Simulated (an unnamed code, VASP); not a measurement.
# Mn3Sn in two plane-wave programs, part 2 of 3

Aim: how closely do two programs agree when they are given the same cell, functional and k mesh?

VASP 6.6.1 and the unnamed code.

So far. Step 2 (unnamed code: single point, LDA): The run ends at a pressure of -18.97 GPa, with forces up to 0.40 eV/Å.

In doubt: warnings of the run leave room for a lower electronic state (steps 6, 7), so energies may not be the lowest and differences between runs may mislead.

## 3. VASP: single point, LDA

Level of this step: LDA, spin-polarised from an antiferromagnetic start; plane waves and PAW (Sn_d, Mn_pv) (VASP).

The same cell, functional (in two slightly different forms), mesh and smearing now go to VASP, with its own data sets and cutoff.

Lines of VASP's logs that name or quote its potential files are left out.

INCAR reads:

```
SYSTEM = Mn3Sn
PREC = Accurate
ENCUT = 400
EDIFF = 1E-06
NELM = 150
ISMEAR = 1
SIGMA = 0.1
LREAL = .FALSE.
ALGO = Normal
GGA = CA
NBANDS = 69
ISPIN = 2
MAGMOM = 0 0 4 -4 4 -4 4 -4
LMAXMIX = 4
LORBIT = 11
LWAVE = .FALSE.
LCHARG = .FALSE.
KPAR = 4
```

POSCAR reads:

```
Mn3Sn
1.0
    5.6700000000      0.0000000000      0.0000000000
   -2.8350000000      4.9103640395      0.0000000000
    0.0000000000      0.0000000000      4.5300000000
Sn Mn
2 6
Direct
    0.6666666667      0.3333333333      0.7500000000
    0.3333333333      0.6666666667      0.2500000000
    0.6659999999      0.8330000000      0.7500000000
    0.8330000000      0.1670000001      0.2500000000
    0.1670000001      0.3340000001      0.7500000000
    0.3340000001      0.1670000001      0.2500000000
    0.1670000001      0.8330000000      0.7500000000
    0.8330000000      0.6659999999      0.2500000000
```

KPOINTS reads:

```
Automatic mesh
0
Gamma
6 6 6
0 0 0
```

PAW data sets: Sn_d and Mn_pv (LDA family, release 64).

Started as:

```console
$ mpirun -np 4 vasp_std
```

Numbers of over 12 decimals in the logs are rounded to 6 here.

The log of the run:

```text
[banner, memory and clock lines left out]
running    4 mpi-ranks, on    1 nodes
 distrk:  each k-point on    1 cores,    4 groups
 distr:  one band on    1 cores,    1 groups

 POSCAR found type information on POSCAR SnMn
 POSCAR found :  2 types and       8 ions
 LDA part: xc-table for (Slater(with rela. corr.)+CA(PZ))
 , standard interpolation
 POSCAR, INCAR and KPOINTS ok, starting setup
 FFT: planning ... GRIDC
 FFT: planning ... GRID_SOFT
 FFT: planning ... GRID
 WAVECAR not read
 entering main loop
       N       E                     dE             d eps       ncg     rms          rms(c)
DAV:   1     0.130106726882E+04    0.13011E+04   -0.48427E+04  7972   0.199E+03
DAV:   2     0.986190769707E+02   -0.12024E+04   -0.11671E+04  7728   0.614E+02
DAV:   3    -0.609427637335E+02   -0.15956E+03   -0.14948E+03  7784   0.211E+02
DAV:   4    -0.708006127386E+02   -0.98578E+01   -0.96073E+01  9108   0.547E+01
DAV:   5    -0.710806905090E+02   -0.28008E+00   -0.27939E+00  9368   0.101E+01    0.293E+01
DAV:   6    -0.669200703196E+02    0.41606E+01   -0.73915E+01  8437   0.468E+01    0.196E+01
DAV:   7    -0.656258544021E+02    0.12942E+01   -0.11877E+01  8073   0.219E+01    0.645E+00
DAV:   8    -0.656056282147E+02    0.20226E-01   -0.54311E-01  8679   0.293E+00    0.236E+00
DAV:   9    -0.655543145965E+02    0.51314E-01   -0.14120E-01  8637   0.193E+00    0.657E-01
DAV:  10    -0.655506202298E+02    0.36944E-02   -0.13822E-02  8080   0.799E-01    0.234E-01
DAV:  11    -0.655501759120E+02    0.44432E-03   -0.11744E-03 10509   0.227E-01    0.132E-01
DAV:  12    -0.655502280055E+02   -0.52093E-04   -0.13067E-04  9003   0.647E-02    0.693E-02
DAV:  13    -0.655502370089E+02   -0.90034E-05   -0.69052E-05  9146   0.388E-02    0.251E-02
DAV:  14    -0.655502362457E+02    0.76318E-06   -0.85129E-06  8021   0.151E-02
   1 F= -.65550236E+02 E0= -.65551496E+02  d E =0.377953E-02  mag=    -0.0000
```

From OUTCAR (step 3):

```text
ion  position               nearest neighbor table
   1  0.667  0.333  0.750-   4 2.79   4 2.79   6 2.79   6 2.79   8 2.79   8 2.79   3 2.84   7 2.84
                             5 2.84   5 2.84   7 2.84   3 2.84
   2  0.333  0.667  0.250-   7 2.79   7 2.79   3 2.79   3 2.79   5 2.79   5 2.79   8 2.84   4 2.84
                             6 2.84   6 2.84   4 2.84   8 2.84
   3  0.666  0.833  0.750-   2 2.79   2 2.79   4 2.80   4 2.80   8 2.80   8 2.80   7 2.83   5 2.83
                             1 2.84   1 2.84   5 2.84   7 2.84
   4  0.833  0.167  0.250-   1 2.79   1 2.79   5 2.80   5 2.80   3 2.80   3 2.80   8 2.83   6 2.83
                             2 2.84   2 2.84   6 2.84   8 2.84
   5  0.167  0.334  0.750-   2 2.79   2 2.79   6 2.80   6 2.80   4 2.80   4 2.80   3 2.83   7 2.83
                             1 2.84   1 2.84   7 2.84   3 2.84
   6  0.334  0.167  0.250-   1 2.79   1 2.79   5 2.80   5 2.80   7 2.80   7 2.80   8 2.83   4 2.83
                             2 2.84   2 2.84   4 2.84   8 2.84
   7  0.167  0.833  0.750-   2 2.79   2 2.79   8 2.80   8 2.80   6 2.80   6 2.80   3 2.83   5 2.83
                             1 2.84   1 2.84   5 2.84   3 2.84
   8  0.833  0.666  0.250-   1 2.79   1 2.79   7 2.80   7 2.80   3 2.80   3 2.80   4 2.83   6 2.83
                             2 2.84   2 2.84   6 2.84   4 2.84

  LATTYP: Found a hexagonal cell.
 ALAT       =     5.6700000000
 C/A-ratio  =     0.7989417989

 Subroutine GETGRP returns: Found 24 space group operations
 (whereof 12 operations were pure point group operations)

The static configuration has the point symmetry D_3d.
 The point group associated with its full space group is D_6h.

 Found     28 irreducible k-points:

   k-points           NKPTS =     28   k-points in BZ     NKDIM =     28   number of bands    NBANDS=     69

   dimension x,y,z NGX =    40 NGY =   40 NGZ =   30
   dimension x,y,z NGXF=    80 NGYF=   80 NGZF=   60

   ENCUT  =  400.0 eV  29.40 Ry    5.42 a.u.   9.25  9.25  7.39*2*pi/ulx,y,z

   NELECT =     106.0000    total number of electrons

 k-points in reciprocal lattice and weights: Automatic mesh
   0.00000000  0.00000000  0.00000000       0.005
   0.16666667  0.00000000  0.00000000       0.028
   0.33333333  0.00000000  0.00000000       0.028
   0.50000000  0.00000000  0.00000000       0.014
   0.16666667  0.16666667  0.00000000       0.028
   0.33333333  0.16666667  0.00000000       0.056
   0.33333333  0.33333333  0.00000000       0.009
   0.00000000  0.00000000  0.16666667       0.009
   0.16666667  0.00000000  0.16666667       0.056
[...]
0.33333333  0.16666667  0.50000000       0.056
   0.33333333  0.33333333  0.50000000       0.009

 average (electrostatic) potential at core
       1 -97.7143       2 -97.7143       3 -66.4308       4 -66.4308       5 -66.4308
       6 -66.4308       7 -66.4308       8 -66.4308

 E-fermi :   8.5924

 spin component 1
 k-point     1 :       0.0000    0.0000    0.0000
  band No.  band energies     occupation
    ...
     51       8.2628      1.00002
     52       8.3530      1.00183
     53       8.4639      1.03495
     54       8.4639      1.03495
     55       8.5348      0.90906
     56       9.3662     -0.00000
     57       9.3662     -0.00000
     58       9.7355     -0.00000
     59       9.7355     -0.00000
     60       9.9546     -0.00000
    ...

 k-point     2 :       0.1667    0.0000    0.0000
  band No.  band energies     occupation
    ...
     50       8.1306      1.00000
     51       8.2624      1.00002
     52       8.4803      1.03355
     53       8.5280      0.93883
     54       8.5896      0.52343
     55       8.6305      0.20203
     56       9.1049     -0.00000
     57       9.2289     -0.00000
     58       9.6701     -0.00000
     59       9.8735     -0.00000
    ...

 k-point     3 :       0.3333    0.0000    0.0000
  band No.  band energies     occupation
    ...
     48       7.6084      1.00000
     49       7.7382      1.00000
     50       8.0787      1.00000
     51       8.2640      1.00002
     52       8.4193      1.01723
     53       8.6849     -0.01541
     54       8.7635     -0.01806
     55       8.9098     -0.00003
     56       8.9398     -0.00001
     57       9.1037     -0.00000
    ...

 k-point     4 :       0.5000    0.0000    0.0000
  band No.  band energies     occupation
    ...
     48       7.7086      1.00000
     49       7.7354      1.00000
     50       8.0729      1.00000
     51       8.3152      1.00031
     52       8.3606      1.00251
     53       8.7905     -0.00850
     54       8.8025     -0.00570
     55       8.8588     -0.00054
     56       8.9932     -0.00000
     57       9.0945     -0.00000
    ...

 k-point     5 :       0.1667    0.1667    0.0000
  band No.  band energies     occupation
    ...
     48       7.6612      1.00000
     49       7.7372      1.00000
     50       8.0901      1.00000
     51       8.2489      1.00001
     52       8.4752      1.03500
     53       8.6388      0.15050
     54       8.7000     -0.03130
     55       8.8597     -0.00052
     56       8.9643     -0.00000
     57       9.0468     -0.00000
    ...

 k-point     6 :       0.3333    0.1667    0.0000
  band No.  band energies     occupation
    ...
     48       7.7469      1.00000
     49       7.8472      1.00000
     50       8.0956      1.00000
     51       8.2592      1.00001
     52       8.3994      1.00996
     53       8.7233     -0.03449
     54       8.7835     -0.01056
     55       8.8069     -0.00488
     56       9.0149     -0.00000
     57       9.0477     -0.00000
    ...

  Total      -17.7565105    -17.7565105    -15.1494561      0.0000000      0.0000000      0.0000000
  in kB     -225.5657998   -225.5657998   -192.4476769      0.0000000      0.0000000      0.0000000
  external PRESSURE =    -214.5264255 kB  Pullay stress =       0.0000000 kB

  energy-cutoff  :      400.00
  volume of cell :      126.12
      direct lattice vectors                 reciprocal lattice vectors
     5.670000000  0.000000000  0.000000000     0.176366843  0.101825444  0.000000000
    -2.835000000  4.910364040  0.000000000     0.000000000  0.203650889  0.000000000
     0.000000000  0.000000000  4.530000000     0.000000000  0.000000000  0.220750552

 POSITION                                       TOTAL-FORCE (eV/Angst)
 -----------------------------------------------------------------------------------
      2.83500      1.63679      3.39750        -0.000000     -0.000000      0.000000
     -0.00000      3.27358      1.13250        -0.000000     -0.000000      0.000000
      1.41466      4.09033      3.39750         0.395242      0.228193      0.000000
      4.24966      0.82003      1.13250         0.395242     -0.228193      0.000000
      0.00000      1.64006      3.39750         0.000000     -0.456386     -0.000000
      1.42034      0.82003      1.13250        -0.395242     -0.228193     -0.000000
     -1.41466      4.09033      3.39750        -0.395242      0.228193      0.000000
      2.83500      3.27030      1.13250        -0.000000      0.456386      0.000000
 -----------------------------------------------------------------------------------
    total drift:                               -0.000001     -0.000001      0.000000

  FREE ENERGIE OF THE ION-ELECTRON SYSTEM (eV)
  ---------------------------------------------------
  free  energy   TOTEN  =       -65.5502362457 eV

  energy  without entropy=      -65.5540157753  energy(sigma->0) =      -65.55149609

 total charge
# of ion       s       p       d       tot
------------------------------------------
    1        1.102   1.351  10.040  12.493
    2        1.102   1.351  10.040  12.493
    3        0.294   6.221   5.073  11.588
    4        0.294   6.221   5.073  11.588
    5        0.294   6.221   5.073  11.588
    6        0.294   6.221   5.073  11.588
    7        0.294   6.221   5.073  11.588
    8        0.294   6.221   5.073  11.588
--------------------------------------------------
tot          3.967  40.027  50.519  94.513

 magnetization (x)
# of ion       s       p       d       tot
------------------------------------------
    1        0.007  -0.027   0.001  -0.019
    2       -0.007   0.027  -0.001   0.019
    3        0.013   0.014   2.561   2.588
    4       -0.013  -0.014  -2.561  -2.588
    5        0.013   0.014   2.561   2.588
    6       -0.013  -0.014  -2.561  -2.588
    7        0.013   0.014   2.561   2.588
    8       -0.013  -0.014  -2.561  -2.588
--------------------------------------------------
tot          0.000   0.000   0.000   0.000

[... 1 further part left out ...]
```

The run ends at a pressure of -21.45 GPa, with forces up to 0.46 eV/Å.

## 4. Side by side

Known differences besides the PAW data sets themselves: the two LDA forms differ slightly; the data sets hold 118 valence electrons in the unnamed code (default PAW (the set named soft_2) files) and 106 in VASP; the cutoff is 420 eV in the unnamed code and 400 eV in VASP; the unnamed code makes its cores anew for this functional, VASP keeps those of its LDA data sets; site moments are counted in spheres of each program's own size. Total energies have different zeros and are not compared.

Compared:

```tsv
quantity	unnamed code	VASP	difference
pressure (GPa)	-18.97	-21.45	+2.48
moment on Mn4 (μB)	-2.76	-2.59	-0.17
moment on Mn3 (μB)	2.76	2.59	+0.17
moment on Mn6 (μB)	-2.76	-2.59	-0.17
moment on Mn5 (μB)	2.76	2.59	+0.17
moment on Mn7 (μB)	2.76	2.59	+0.17
moment on Mn8 (μB)	-2.76	-2.59	-0.17
```

Forces (eV/Å; atoms numbered as in POSCAR):

```tsv
atom	unnamed code x, y, z	VASP x, y, z
Sn1	0.000, 0.000, 0.000	0.000, 0.000, 0.000
Sn2	0.000, 0.000, 0.000	0.000, 0.000, 0.000
Mn3	0.350, 0.202, 0.000	0.395, 0.228, 0.000
Mn4	0.350, -0.202, 0.000	0.395, -0.228, 0.000
Mn5	0.000, -0.405, 0.000	0.000, -0.456, 0.000
Mn6	-0.350, -0.202, 0.000	-0.395, -0.228, 0.000
Mn7	-0.350, 0.202, 0.000	-0.395, 0.228, 0.000
Mn8	0.000, 0.405, 0.000	0.000, 0.456, 0.000
```

The forces differ by 26 meV/Å r.m.s., which is 11.4 % of the r.m.s. force of 0.23 eV/Å (both taken over all components). The unnamed code's pressure holds a Pulay correction of 0.06 GPa; VASP's holds none.

## 5. Looking for the cause

The difference is large enough to ask for its cause, so further runs change the set-up of one program at a time, as the table lists.

```tsv
run	r.m.s. force difference (% of the r.m.s. force)
as above	11
cores kept as stored, as VASP does, whose cores stay as stored	11
The unnamed code's larger PAW set (cutoff 780 eV)	11
norm-conserving potentials (cutoff 1306 eV)	15
```

Wall times of the further runs, in the table's order: the unnamed code 14 s, the unnamed code 28 s and the unnamed code 42 s, on 4 threads of Intel Xeon 6975P-C (Granite Rapids), shared host.

## 6. VASP: single point, PBEsol

A single point gives forces, pressure and levels at one fixed geometry, so differences don't come from the geometry; what else differs is listed under the comparison.

INCAR, as its differences from that of step 3:

```diff
@@ -9,6 +9,6 @@
 ALGO = Normal
-GGA = CA
+GGA = PS
 NBANDS = 69
 ISPIN = 2
-MAGMOM = 0 0 4 -4 4 -4 4 -4
+MAGMOM = 0 0 4 4 4 4 4 4
 LMAXMIX = 4
```

POSCAR is that of step 3.

KPOINTS is that of step 3.

PAW data sets: Sn_d and Mn_pv (PBE family, release 64).

Started as:

```console
$ mpirun -np 4 vasp_std
```

The log of the run:

```text
[banner, memory and clock lines left out]
running    4 mpi-ranks, on    1 nodes
[...]
|                                                                             |
|               ----> ADVICE to this user running VASP <----                  |
|                                                                             |
|     You enforced a specific xc type in the INCAR file but a different       |
|     [... a line on the potential file left out ...]
|     I HOPE YOU KNOW WHAT YOU ARE DOING!                                     |
|                                                                             |

 LDA part: xc-table for (Slater+PW92), standard interpolation
 POSCAR, INCAR and KPOINTS ok, starting setup
[...]
entering main loop
       N       E                     dE             d eps       ncg     rms          rms(c)
DAV:   1     0.129725830628E+04    0.12973E+04   -0.48635E+04  7972   0.200E+03
DAV:   2     0.100545534757E+03   -0.11967E+04   -0.11571E+04  7728   0.610E+02
DAV:   3    -0.596247256965E+02   -0.16017E+03   -0.14922E+03  7818   0.207E+02
DAV:   4    -0.693931675822E+02   -0.97684E+01   -0.94667E+01  9118   0.533E+01
[...]
DAV:  12    -0.644048526690E+02   -0.84336E-04   -0.19677E-04  8561   0.835E-02    0.679E-02
DAV:  13    -0.644048535597E+02   -0.89068E-06   -0.30057E-05  8621   0.384E-02    0.163E-02
DAV:  14    -0.644048536906E+02   -0.13088E-06   -0.22988E-06  5809   0.949E-03
   1 F= -.64404854E+02 E0= -.64404762E+02  d E =-.275899E-03  mag=    18.9170
```

Hardware: 4 MPI ranks of AMD EPYC 7R43 (Zen 3), shared host.

OUTCAR, selected parts (step 6):

```text
  Total       -8.2100103     -8.2100103     -6.5532924      0.0000000      0.0000000      0.0000000
  in kB     -104.2940017   -104.2940017    -83.2482627      0.0000000      0.0000000      0.0000000
  external PRESSURE =     -97.2787554 kB  Pullay stress =       0.0000000 kB

 POSITION                                       TOTAL-FORCE (eV/Angst)
 -----------------------------------------------------------------------------------
      2.83500      1.63679      3.39750        -0.000000     -0.000000      0.000000
     -0.00000      3.27358      1.13250        -0.000000     -0.000000     -0.000000
      1.41466      4.09033      3.39750         0.341506      0.197169      0.000000
      4.24966      0.82003      1.13250         0.341506     -0.197169      0.000000
      0.00000      1.64006      3.39750        -0.000000     -0.394338     -0.000000
      1.42034      0.82003      1.13250        -0.341506     -0.197169     -0.000000
     -1.41466      4.09033      3.39750        -0.341506      0.197169      0.000000
      2.83500      3.27030      1.13250        -0.000000      0.394338      0.000000
 -----------------------------------------------------------------------------------
    total drift:                               -0.000001     -0.000000      0.000000

  FREE ENERGIE OF THE ION-ELECTRON SYSTEM (eV)
  ---------------------------------------------------
  free  energy   TOTEN  =       -64.4048536906 eV

  energy  without entropy=      -64.4045777911  energy(sigma->0) =      -64.40476172

 magnetization (x)
# of ion       s       p       d       tot
------------------------------------------
    1       -0.030  -0.167   0.013  -0.183
    2       -0.030  -0.167   0.013  -0.183
    3        0.003   0.012   3.101   3.116
    4        0.003   0.012   3.101   3.116
    5        0.003   0.012   3.101   3.116
    6        0.003   0.012   3.101   3.116
    7        0.003   0.012   3.101   3.116
    8        0.003   0.012   3.101   3.116
--------------------------------------------------
tot         -0.043  -0.260  18.631  18.327

[... 2 parts as in an earlier step ...]

[... 1 further part left out ...]
[key lines of the parts left out:]
E-fermi :   8.8218
```

The run ends at a pressure of -9.73 GPa, with forces up to 0.39 eV/Å.

## 7. The unnamed code: single point, PBEsol

The same cell, functional, mesh and smearing now go to the unnamed code, which takes its cutoff from its data sets.

input.yaml reads:

```yaml
crystal:
  lattice:
    - [5.67, 0.0, 0.0]
    - [-2.835, 4.9103640395, 0.0]
    - [0.0, 0.0, 4.53]
  atoms:
    - { symbol: Sn, position: [0.6666666667, 0.3333333333, 0.75] }
    - { symbol: Sn, position: [0.3333333333, 0.6666666667, 0.25] }
    - { symbol: Mn, position: [0.6659999999, 0.833, 0.75], spin: 4.0 }
    - { symbol: Mn, position: [0.833, 0.1670000001, 0.25], spin: 4.0 }
    - { symbol: Mn, position: [0.1670000001, 0.3340000001, 0.75], spin: 4.0 }
    - { symbol: Mn, position: [0.3340000001, 0.1670000001, 0.25], spin: 4.0 }
    - { symbol: Mn, position: [0.1670000001, 0.833, 0.75], spin: 4.0 }
    - { symbol: Mn, position: [0.833, 0.6659999999, 0.25], spin: 4.0 }
hamiltonian:
  xc: pbesol
  pseudopotentials: { kind: paw }
magnetization:
  spin_polarized: true
kpoints:
  mp_grid: { grid: [6, 6, 6] }
scf:
  occupations: { method: methfessel_paxton, width: 0.1 }
  n_extra_bands: 20
output:
  forces: true
  stress: true
  eigenvalues: true
```

Started as:

```console
$ dft run input.yaml --threads 4 --pin off --max-ram 9216MiB --backend cpu --events-out ev --progress --plain --runs-dir out
```

The log of the run:

```text
[...]
k-point 1 ↑: bands = [... 55 lower, 13.5438, 13.5438, 13.5744, 13.5744, 13.8796, 13.8796, 13.9089, 13.9089, ... 16 higher]
  k-point 2 ↑: bands = [... 55 lower, 13.4662, 13.4662, 13.4904, 13.4904, 13.8160, 13.8160, 13.9047, 13.9047, ... 16 higher]
  k-point 27 ↓: bands = [... 55 lower, 15.6293, 16.2628, 16.2628, 16.2950, 16.2950, 16.7247, 16.7247, 16.9106, ... 16 higher]
[key lines of the parts left out:]
SCF converged after 14 iterations
Magnetization: 18.8661 μB (68.4330 up, 49.5670 down)
Free energy (F): -35109.654690 eV
Fermi energy:    15.016414 eV
P = ⅓ Tr σ = -9.0436 GPa (-90.436 kbar)
```

Run time: 8.8 s. Hardware: 4 threads of Intel Xeon 6975P-C (Granite Rapids), shared host; peak memory 0.91 GiB; 31 s of CPU time.

The run ends at a pressure of -9.04 GPa, with forces up to 0.40 eV/Å.

## 8. Comparison

What differs besides the data sets and the points named for the pairs above, as far as they apply: the unnamed code makes its cores anew for this functional, VASP keeps those of its PBE data sets; VASP leaves aspherical gradient terms in its spheres out (LASPH is not set), the unnamed code keeps them. Total energies have different zeros and are not compared.

Compared:

```tsv
quantity	unnamed code	VASP	difference
pressure (GPa)	-9.04	-9.73	+0.68
total moment (μB)	18.87	18.92	-0.05
moment on Mn4 (μB)	3.14	3.12	+0.02
moment on Mn3 (μB)	3.14	3.12	+0.02
moment on Mn6 (μB)	3.14	3.12	+0.02
moment on Mn5 (μB)	3.14	3.12	+0.02
moment on Mn7 (μB)	3.14	3.12	+0.02
moment on Mn8 (μB)	3.14	3.12	+0.02
moment on Sn1 (μB)	-0.12	-0.18	+0.06
moment on Sn2 (μB)	-0.12	-0.18	+0.06
```

Forces (eV/Å; atoms numbered as in POSCAR):

```tsv
atom	unnamed code x, y, z	VASP x, y, z
Sn1	0.000, 0.000, 0.000	0.000, 0.000, 0.000
Sn2	0.000, 0.000, 0.000	0.000, 0.000, 0.000
Mn3	0.345, 0.199, 0.000	0.342, 0.197, 0.000
Mn4	0.345, -0.199, 0.000	0.342, -0.197, 0.000
Mn5	0.000, -0.398, 0.000	0.000, -0.394, 0.000
Mn6	-0.345, -0.199, 0.000	-0.342, -0.197, 0.000
Mn7	-0.345, 0.199, 0.000	-0.342, 0.197, 0.000
Mn8	0.000, 0.398, 0.000	0.000, 0.394, 0.000
```

The forces differ by 1.7 meV/Å r.m.s., which is 0.9 % of the r.m.s. force of 0.20 eV/Å (both taken over all components). The unnamed code's pressure holds a Pulay correction of 0.06 GPa; VASP's holds none.

[end of part 2 of 3]

[Lines on the potential files, build, host, timing and source positions are cut from VASP's logs without a mark.]

[Logs are printed without paths, hosts, clocks, repeated set-up lines and the standing remarks that a program may print on its own settings, such as how far it seeks lower states.]

[Hosts, paths, dates, database ids (printed as entryN), source tags and the programs' standing remarks are cut or masked in the printed files.]
